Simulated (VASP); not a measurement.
# Which native defect does ZrC form most easily?, part 3 of 6

Which native defect is cheapest in ZrC, and how does that change with the growth condition? The start is a cell from a database of measured crystal structures.

VASP 6.6.1, plane waves and PAW; the level of theory is named at each step.

So far. Step 2 (The host at zero pressure): The run ended after 3 ionic steps, 0.026 eV below its first step, once forces and stress met EDIFFG = -0.02. Step 3 (The supercell without the defect): The host is treated as a metal, as its relaxation found a gap under 0.3 eV or none, and only the neutral defect is run.

The database entry behind the starting cell differs from later determinations by our own check (an axis about 0.7 % long against later determinations), so it need not match the best structure at ambient conditions.

### Step 4. Reference C

This step: PBEsol; plane waves and PAW (C) (VASP 6.6.1).

System of this step: C. Symmetry: Fd-3m, No. 227, cubic system. The conventional cell has a = 3.570 Å, b = 3.570 Å, c = 3.570 Å, α = 90.00°, β = 90.00°, γ = 90.00°. Nearest to C lie 4 C at 1.55 Å.

The reference for C is its crystal, relaxed at the cutoff of the large cell.

INCAR

```
SYSTEM = C
PREC = Normal
ENCUT = 400
EDIFF = 1E-05
NELM = 120
ISMEAR = 0
SIGMA = 0.1
LREAL = Auto
ALGO = Fast
GGA = PS
NBANDS = 10
LORBIT = 11
LWAVE = .FALSE.
LCHARG = .FALSE.
KPAR = 8
IBRION = 2
NSW = 25
ISIF = 3
EDIFFG = -0.02
POTIM = 0.4
```

POSCAR

```
C
1.0
    0.0000000000      1.7850000000      1.7850000000
    1.7850000000      0.0000000000      1.7850000000
    1.7850000000      1.7850000000      0.0000000000
C
2
Direct
    0.0000000000      0.0000000000      0.0000000000
    0.2500000000      0.2500000000      0.2500000000
```

KPOINTS

```
Automatic mesh
0
Gamma
13 13 13
0 0 0
```

The projector-augmented-wave data sets are C (PBE family, release 64).

Launch:

```bash
> mpirun -np 8 vasp_std
```

Log:

```text
[banner, memory and clock lines left out]
running    8 mpi-ranks, on    1 nodes
 distrk:  each k-point on    1 cores,    8 groups
 distr:  one band on    1 cores,    1 groups

 POSCAR found type information on POSCAR C
 POSCAR found :  1 types and       2 ions
 [... a notice as in an earlier step ...]

|                                                                             |
|               ----> ADVICE to this user running VASP <----                  |
|                                                                             |
|     You have a (more or less) 'small supercell' and for smaller cells       |
|     it is recommended to use the reciprocal-space projection scheme!        |
|     The real-space optimization is not efficient for small cells and it     |
|     is also less accurate ...                                               |
|     Therefore, set LREAL=.FALSE. in the INCAR file.                         |
|                                                                             |

 [... a notice as in an earlier step ...]

 LDA part: xc-table for (Slater+PW92), standard interpolation
 POSCAR, INCAR and KPOINTS ok, starting setup
 FFT: planning ... GRIDC
 FFT: planning ... GRID_SOFT
 FFT: planning ... GRID
 WAVECAR not read
 entering main loop
       N       E                     dE             d eps       ncg     rms          rms(c)
DAV:   1    -0.443189789703E+01   -0.44319E+01   -0.41853E+03  1754   0.636E+02
DAV:   2    -0.196317558377E+02   -0.15200E+02   -0.14511E+02  2296   0.107E+02
DAV:   3    -0.199059194077E+02   -0.27416E+00   -0.27373E+00  1984   0.113E+01
DAV:   4    -0.199063794862E+02   -0.46008E-03   -0.46006E-03  1818   0.543E-01
DAV:   5    -0.199063799242E+02   -0.43798E-06   -0.43800E-06  1912   0.162E-02    0.562E+00
RMM:   6    -0.194256565575E+02    0.48072E+00   -0.17913E-01  1680   0.309E+00    0.332E+00
RMM:   7    -0.192567879253E+02    0.16887E+00   -0.25611E-01  1680   0.388E+00    0.685E-01
RMM:   8    -0.192575596370E+02   -0.77171E-03   -0.77494E-03  1680   0.902E-01    0.602E-02
RMM:   9    -0.192576196239E+02   -0.59987E-04   -0.60963E-04  1674   0.234E-01    0.245E-02
RMM:  10    -0.192576291606E+02   -0.95367E-05   -0.63049E-05  1651   0.654E-02
   1 F= -.19257629E+02 E0= -.19257629E+02  d E =-.192576E+02
 curvature:   0.00 expect dE= 0.000E+00 dE for cont linesearch  0.000E+00
 trial: gam= 0.00000 g(F)=  0.109E-43 g(S)=  0.258E-01 ort = 0.000E+00 (trialstep = 0.100E+01)
 search vector abs. value=  0.258E-01
 bond charge predicted
       N       E                     dE             d eps       ncg     rms          rms(c)
DAV:   1    -0.192651555932E+02   -0.75360E-02   -0.40444E-01  1862   0.552E+00    0.588E-01
RMM:   2    -0.192603214301E+02    0.48342E-02   -0.40645E-03  1680   0.564E-01    0.324E-01
RMM:   3    -0.192583616650E+02    0.19598E-02   -0.24195E-03  1680   0.386E-01    0.334E-02
RMM:   4    -0.192583660544E+02   -0.43894E-05   -0.97465E-05  1669   0.105E-01
   2 F= -.19258366E+02 E0= -.19258366E+02  d E =-.736894E-03
 trial-energy change:   -0.000737  1 .order   -0.000151   -0.025811    0.025509
 step:   0.5200(harm=  0.5029)  dis= 0.00000  next Energy=   -19.264423 (dE=-0.679E-02)
 bond charge predicted
       N       E                     dE             d eps       ncg     rms          rms(c)
DAV:   1    -0.192659892312E+02   -0.76276E-02   -0.91460E-02  1790   0.260E+00    0.280E-01
RMM:   2    -0.192649071294E+02    0.10821E-02   -0.89370E-04  1680   0.262E-01    0.155E-01
RMM:   3    -0.192644698939E+02    0.43724E-03   -0.54436E-04  1680   0.182E-01    0.137E-02
RMM:   4    -0.192644702260E+02   -0.33216E-06   -0.22079E-05  1508   0.499E-02
   3 F= -.19264470E+02 E0= -.19264470E+02  d E =-.684107E-02
 curvature:  -0.25 expect dE=-0.827E-07 dE for cont linesearch -0.827E-07
 trial: gam=-0.00356 g(F)=  0.119E-43 g(S)=  0.329E-06 ort = 0.922E-04 (trialstep = 0.904E+00)
 search vector abs. value=  0.104E-09
 reached required accuracy - stopping structural energy minimisation
```

It took 2 s on 8 MPI ranks of AMD EPYC 7R43, shared host; peak memory 0.58 GiB; 10 s of CPU time.

OUTCAR, selected parts (step 4):

```text
  LATTYP: Found a face centered cubic cell.
 ALAT       =     3.5700000000

 Subroutine GETGRP returns: Found 48 space group operations
 (whereof 24 operations were pure point group operations)

The static configuration has the point symmetry T_d .
 The point group associated with its full space group is O_h .

 Found     84 irreducible k-points:

   k-points           NKPTS =     84   k-points in BZ     NKDIM =     84   number of bands    NBANDS=     10

   dimension x,y,z NGX =    12 NGY =   12 NGZ =   12
   dimension x,y,z NGXF=    24 NGYF=   24 NGZF=   24

   ENCUT  =  400.0 eV  29.40 Ry    5.42 a.u.   4.12  4.12  4.12*2*pi/ulx,y,z

   NELECT =       8.0000    total number of electrons

 E-fermi :  10.4670

 k-point     1 :       0.0000    0.0000    0.0000
  band No.  band energies     occupation
      1     -11.7974      2.00000
      2       9.9826      2.00000
      3       9.9837      2.00000
      4       9.9837      2.00000
      5      15.5671      0.00000
      6      15.5689      0.00000
      7      15.5689      0.00000
      8      23.7255      0.00000
      9      29.1484      0.00000
    ...

 k-point     2 :       0.0769    0.0000    0.0000
  band No.  band energies     occupation
      1     -11.6311      2.00000
      2       8.8889      2.00000
      3       9.6931      2.00000
      4       9.6941      2.00000
      5      15.9442      0.00000
      6      15.9458      0.00000
      7      16.2124      0.00000
      8      23.8522      0.00000
      9      29.4344      0.00000
    ...

  Total       -0.0023845     -0.0023845     -0.0023845     -0.0000000     -0.0000000      0.0000000
  in kB       -0.3427110     -0.3427110     -0.3427110     -0.0000000     -0.0000000      0.0000000
  external PRESSURE =      -0.3427110 kB  Pullay stress =       0.0000000 kB

  energy-cutoff  :      400.00
  volume of cell :       11.15
      direct lattice vectors                 reciprocal lattice vectors
     0.000000000  1.773039195  1.773039195    -0.282001662  0.282001662  0.282001662
     1.773039195  0.000000000  1.773039195     0.282001662 -0.282001662  0.282001662
     1.773039195  1.773039195 -0.000000000     0.282001662  0.282001662 -0.282001662

 POSITION                                       TOTAL-FORCE (eV/Angst)
 -----------------------------------------------------------------------------------
      0.00000      0.00000      0.00000         0.000000      0.000000      0.000000
      0.88652      0.88652      0.88652        -0.000000     -0.000000     -0.000000
 -----------------------------------------------------------------------------------
    total drift:                                0.000000     -0.000000     -0.000000

  FREE ENERGIE OF THE ION-ELECTRON SYSTEM (eV)
  ---------------------------------------------------
  free  energy   TOTEN  =       -19.2644702260 eV

  energy  without entropy=      -19.2644702260  energy(sigma->0) =      -19.26447023

 total charge
# of ion       s       p       d       tot
------------------------------------------
    1        0.830   1.765   0.000   2.595
    2        0.830   1.765   0.000   2.595
--------------------------------------------------
tot          1.660   3.530   0.000   5.189

[... 1 part as in an earlier step ...]

[... 7 further parts left out ...]
```

CONTCAR:

```
C
   1.00000000000000
     0.0000000000000000    1.7730391951186264    1.7730391951186264
     1.7730391951186264    0.0000000000000000    1.7730391951186264
     1.7730391951186264    1.7730391951186264   -0.0000000000000000
  C
     2
Direct
     0.0000000000000000    0.0000000000000000    0.0000000000000000
     0.2500000000000000    0.2500000000000000    0.2500000000000000
```

The gap is read on the k-mesh alone, so it is an upper bound where the band edges lie off the mesh.

Step by step:

```tsv
step	energy less that of the first step (eV)	largest force (eV/Å)	pressure (GPa)	volume (Å³)
1	0.0000	0.0000	-9.41	11.37
2	-0.0007	0.0000	9.66	10.94
3	-0.0068	0.0000	-0.03	11.15
```

```tsv
conventional cell, symmetrised	before	after	change
a (Å)	3.570	3.546	-0.7 %
b (Å)	3.570	3.546	-0.7 %
c (Å)	3.570	3.546	-0.7 %
volume (Å³/atom)	5.69	5.57	-2.0 %
```

Final coordinates:

```cif
data_structure
_symmetry_space_group_name_H-M 'P 1'
_symmetry_Int_Tables_number 1
_cell_length_a 2.5075
_cell_length_b 2.5075
_cell_length_c 2.5075
_cell_angle_alpha 60.000
_cell_angle_beta 60.000
_cell_angle_gamma 60.000
_cell_volume 11.15
loop_
_atom_site_label
_atom_site_type_symbol
_atom_site_fract_x
_atom_site_fract_y
_atom_site_fract_z
_atom_site_occupancy
C1 C 0.00000 0.00000 0.00000 1
C2 C 0.25000 0.25000 0.25000 1
```

This step gave:

```yaml
electronic_cycles: 18
electrons: 8
free_energy_toten: -19.26 eV
fermi_energy: 10.47 eV
metallic: no
gap_on_the_k_mesh: 4.030 eV
least_direct_gap_on_the_k_mesh: 5.583 eV
```

The run ended after 3 ionic steps, 0.007 eV below its first step, once forces and stress met EDIFFG = -0.02.

Energy at zero smearing: -19.26447 eV.

### Step 5. Reference Zr

This step: PBEsol; plane waves and PAW (Zr_sv) (VASP 6.6.1).

System of this step: Zr. It takes space group P6_3/mmc (No. 194, hexagonal). Conventional cell: a = 3.230 Å, b = 3.230 Å, c = 5.145 Å, α = 90.00°, β = 90.00°, γ = 120.00°. Nearest to Zr lie 12 Zr at 3.18 to 3.23 Å.

The reference for Zr is its crystal, relaxed at the cutoff of the large cell.

Changes to INCAR since step 4:

```diff
@@ -1,2 +1,2 @@
-SYSTEM = C
+SYSTEM = Zr
 PREC = Normal
@@ -5,3 +5,3 @@
 NELM = 120
-ISMEAR = 0
+ISMEAR = 1
 SIGMA = 0.1
@@ -10,3 +10,4 @@
 GGA = PS
-NBANDS = 10
+NBANDS = 18
+LASPH = .TRUE.
 LORBIT = 11
```

POSCAR

```
Zr
1.0
    3.2300000000      0.0000000000      0.0000000000
   -1.6150000000      2.7972620542      0.0000000000
    0.0000000000      0.0000000000      5.1453900000
Zr
2
Direct
    0.0000000000      0.0000000000      0.0000000000
    0.3333333333      0.6666666667      0.5000000000
```

KPOINTS

```
Automatic mesh
0
Gamma
9 9 5
0 0 0
```

Potentials, in the order of the species: Zr_sv (PBE family, release 64).

Launch:

```bash
> mpirun -np 8 vasp_std
```

Log:

```text
[banner, memory and clock lines left out]
running    8 mpi-ranks, on    1 nodes
 distrk:  each k-point on    1 cores,    8 groups
 distr:  one band on    1 cores,    1 groups

 POSCAR found type information on POSCAR Zr
 POSCAR found :  1 types and       2 ions
 [... a notice as in an earlier step ...]

 [... a notice as in an earlier step ...]

 [... a notice as in an earlier step ...]

 LDA part: xc-table for (Slater+PW92), standard interpolation
 POSCAR, INCAR and KPOINTS ok, starting setup
 FFT: planning ... GRIDC
 FFT: planning ... GRID_SOFT
 FFT: planning ... GRID
 WAVECAR not read
 entering main loop
       N       E                     dE             d eps       ncg     rms          rms(c)
DAV:   1     0.186887439680E+03    0.18689E+03   -0.11912E+04  1296   0.111E+03
DAV:   2    -0.724009601810E+01   -0.19413E+03   -0.19141E+03  1548   0.343E+02
DAV:   3    -0.187450944447E+02   -0.11505E+02   -0.11386E+02  2300   0.618E+01
DAV:   4    -0.189827523411E+02   -0.23766E+00   -0.23733E+00  1510   0.887E+00
DAV:   5    -0.189908639033E+02   -0.81116E-02   -0.81069E-02  1938   0.112E+00    0.151E+01
RMM:   6    -0.182830540172E+02    0.70781E+00   -0.94212E-01  1329   0.700E+00    0.617E+00
RMM:   7    -0.181333303321E+02    0.14972E+00   -0.96088E-01  1370   0.574E+00    0.120E+00
RMM:   8    -0.181461952877E+02   -0.12865E-01   -0.12234E-01  1511   0.250E+00    0.764E-01
RMM:   9    -0.181495224622E+02   -0.33272E-02   -0.44975E-02  1593   0.132E+00    0.400E-01
RMM:  10    -0.181486150913E+02    0.90737E-03   -0.10882E-02  1450   0.902E-01    0.105E-01
RMM:  11    -0.181488243687E+02   -0.20928E-03   -0.32392E-03  1717   0.349E-01    0.438E-02
RMM:  12    -0.181489166048E+02   -0.92236E-04   -0.87484E-04  1751   0.158E-01    0.318E-02
RMM:  13    -0.181489541004E+02   -0.37496E-04   -0.28979E-04  1621   0.894E-02    0.203E-02
RMM:  14    -0.181489698516E+02   -0.15751E-04   -0.13332E-04  1353   0.577E-02    0.968E-03
RMM:  15    -0.181489768664E+02   -0.70148E-05   -0.58013E-05  1204   0.394E-02
   1 F= -.18148977E+02 E0= -.18148464E+02  d E =-.181490E+02
 curvature:   0.00 expect dE= 0.000E+00 dE for cont linesearch  0.000E+00
 trial: gam= 0.00000 g(F)=  0.610E-47 g(S)=  0.515E-01 ort = 0.000E+00 (trialstep = 0.100E+01)
 search vector abs. value=  0.515E-01
 bond charge predicted
       N       E                     dE             d eps       ncg     rms          rms(c)
DAV:   1    -0.187738741204E+02   -0.62490E+00   -0.20132E+01  1534   0.419E+01    0.817E+00
RMM:   2    -0.181996258003E+02    0.57425E+00   -0.12966E+00  1406   0.102E+01    0.211E+00
RMM:   3    -0.181215575259E+02    0.78068E-01   -0.75854E-01  1451   0.587E+00    0.165E+00
RMM:   4    -0.181494499865E+02   -0.27892E-01   -0.15621E-01  1673   0.208E+00    0.194E-01
RMM:   5    -0.181564567778E+02   -0.70068E-02   -0.50800E-02  1700   0.120E+00    0.347E-01
RMM:   6    -0.181592959885E+02   -0.28392E-02   -0.12845E-02  1667   0.691E-01    0.117E-01
RMM:   7    -0.181596996955E+02   -0.40371E-03   -0.63951E-03  1754   0.431E-01    0.716E-02
RMM:   8    -0.181599151441E+02   -0.21545E-03   -0.20260E-03  1805   0.201E-01    0.456E-02
RMM:   9    -0.181599964828E+02   -0.81339E-04   -0.68033E-04  1770   0.133E-01    0.426E-02
RMM:  10    -0.181600334596E+02   -0.36977E-04   -0.30532E-04  1514   0.848E-02    0.742E-03
RMM:  11    -0.181600516848E+02   -0.18225E-04   -0.14856E-04  1320   0.578E-02    0.792E-03
RMM:  12    -0.181600603705E+02   -0.86857E-05   -0.75219E-05  1186   0.434E-02
   2 F= -.18160060E+02 E0= -.18159582E+02  d E =-.110835E-01
[...]
3 F= -.18165631E+02 E0= -.18164997E+02  d E =-.166536E-01
[...]
4 F= -.18165617E+02 E0= -.18164987E+02  d E =-.166398E-01
[...]
5 F= -.18166289E+02 E0= -.18165736E+02  d E =-.672517E-03
 trial-energy change:   -0.000673  1 .order   -0.000685   -0.000901   -0.000468
 step:   1.9386(harm=  1.9386)  dis= 0.00000  next Energy=   -18.166555 (dE=-0.938E-03)
 bond charge predicted
       N       E                     dE             d eps       ncg     rms          rms(c)
DAV:   1    -0.181698522076E+02   -0.35664E-02   -0.20040E-01  1332   0.385E+00    0.327E-01
RMM:   2    -0.181671142578E+02    0.27379E-02   -0.36381E-03  1400   0.480E-01    0.153E-01
RMM:   3    -0.181664212528E+02    0.69301E-03   -0.20069E-03  1453   0.327E-01    0.235E-02
WARNING in EDDRMM: call to ZHEGV failed, returncode =   8  4     12
RMM:   4    -0.181664746094E+02   -0.53357E-04   -0.55350E-04  1542   0.120E-01    0.104E-02
RMM:   5    -0.181664929008E+02   -0.18291E-04   -0.19328E-04  1192   0.544E-02    0.345E-03
RMM:   6    -0.181664972993E+02   -0.43985E-05   -0.48342E-05  1027   0.239E-02
   6 F= -.18166497E+02 E0= -.18166067E+02  d E =-.880679E-03
 curvature:  -1.02 expect dE=-0.337E-04 dE for cont linesearch -0.154E-05
 trial: gam= 0.00855 g(F)=  0.505E-48 g(S)=  0.330E-04 ort =-0.392E-04 (trialstep = 0.113E+01)
 search vector abs. value=  0.325E-04
 reached required accuracy - stopping structural energy minimisation
```

Elapsed: 13 s, on 8 MPI ranks; peak memory 0.87 GiB.

From OUTCAR (step 5):

```text
   k-points           NKPTS =     36   k-points in BZ     NKDIM =     36   number of bands    NBANDS=     18

   ENCUT  =  400.0 eV  29.40 Ry    5.42 a.u.   5.27  5.27  8.39*2*pi/ulx,y,z

   NELECT =      24.0000    total number of electrons

 E-fermi :   9.2944

 k-point     1 :       0.0000    0.0000    0.0000
  band No.  band energies     occupation
    ...
      6     -16.8759      2.00000
      7     -16.8565      2.00000
      8     -16.8565      2.00000
      9       3.5473      2.00000
     10       6.1334      2.00000
     11      10.1673     -0.00000
     12      10.1673     -0.00000
     13      10.1780     -0.00000
     14      10.4943     -0.00000
     15      10.8638     -0.00000
    ...

  Total        0.0270181      0.0270181      0.0158927      0.0000000     -0.0000000     -0.0000000
  in kB        0.9647576      0.9647576      0.5674932      0.0000000     -0.0000000     -0.0000000
  external PRESSURE =       0.8323361 kB  Pullay stress =       0.0000000 kB

 POSITION                                       TOTAL-FORCE (eV/Angst)
 -----------------------------------------------------------------------------------
      0.00000     -0.00000      0.00000        -0.000000     -0.000000      0.000000
     -0.00000      1.83414      2.56684         0.000000      0.000000     -0.000000
 -----------------------------------------------------------------------------------
    total drift:                                0.000000     -0.000000     -0.000000

  FREE ENERGIE OF THE ION-ELECTRON SYSTEM (eV)
  ---------------------------------------------------
  free  energy   TOTEN  =       -18.1664972993 eV

  energy  without entropy=      -18.1652062007  energy(sigma->0) =      -18.16606693

[... 1 part as in an earlier step ...]

[... 15 further parts left out ...]
```

CONTCAR:

```
Zr
   1.00000000000000
     3.1768274985192120   -0.0000000000000000    0.0000000000000000
    -1.5884137492596060    2.7512133171360396   -0.0000000000000000
    -0.0000000000000000   -0.0000000000000000    5.1336819471047139
  Zr
     2
Direct
     0.0000000000000000    0.0000000000000000    0.0000000000000000
     0.3333333332999970    0.6666666667000030    0.5000000000000000
```

The run keeps the 24 symmetry operations of its start, so it cannot find a distortion of lower symmetry.

Relaxation path:

```tsv
step	energy less that of the first step (eV)	largest force (eV/Å)	pressure (GPa)	volume (Å³)
1	0.0000	0.0000	-3.22	46.49
2	-0.0111	0.0000	2.11	44.02
3	-0.0167	0.0000	-0.03	44.91
4	-0.0166	0.0000	0.17	44.87
5	-0.0173	0.0000	0.12	44.87
6	-0.0175	0.0000	0.08	44.87
```

```tsv
conventional cell, symmetrised	before	after	change
a (Å)	3.230	3.177	-1.6 %
b (Å)	3.230	3.177	-1.6 %
c (Å)	5.145	5.134	-0.2 %
volume (Å³/atom)	23.24	22.43	-3.5 %
```

The relaxed structure:

```xyz
2
Lattice="3.1768 0.0000 0.0000 -1.5884 2.7512 0.0000 0.0000 0.0000 5.1337" Properties=species:S:1:pos:R:3 pbc="T T T"
Zr    0.0000    0.0000    0.0000
Zr    0.0000    1.8341    2.5668
```

This step gave:

```
electronic cycles       : 54
electrons               : 24
free energy (TOTEN)     : -18.17 eV
energy at zero smearing : -18.17 eV
Fermi energy            : 9.294 eV
metallic                : yes
```

The run ended after 6 ionic steps, 0.018 eV below its first step, once forces and stress met EDIFFG = -0.02.

Energy at zero smearing: -18.16607 eV.

[end of part 3 of 6]

[Lines on the potential files, build, host, timing and source positions are cut from VASP's logs without a mark.]

[Logs are printed without paths, hosts, clocks, repeated set-up lines and the standing remarks that a program may print on its own settings, such as how far it seeks lower states.]

[Hosts, paths, dates, database ids (printed as entryN), source tags and the programs' standing remarks are cut or masked in the printed files.]

[Runs that stopped without an error message from VASP are left out.]

[In band tables of VASP the shares of atoms and orbitals are scaled to a sum of 1 inside the atoms' spheres.]
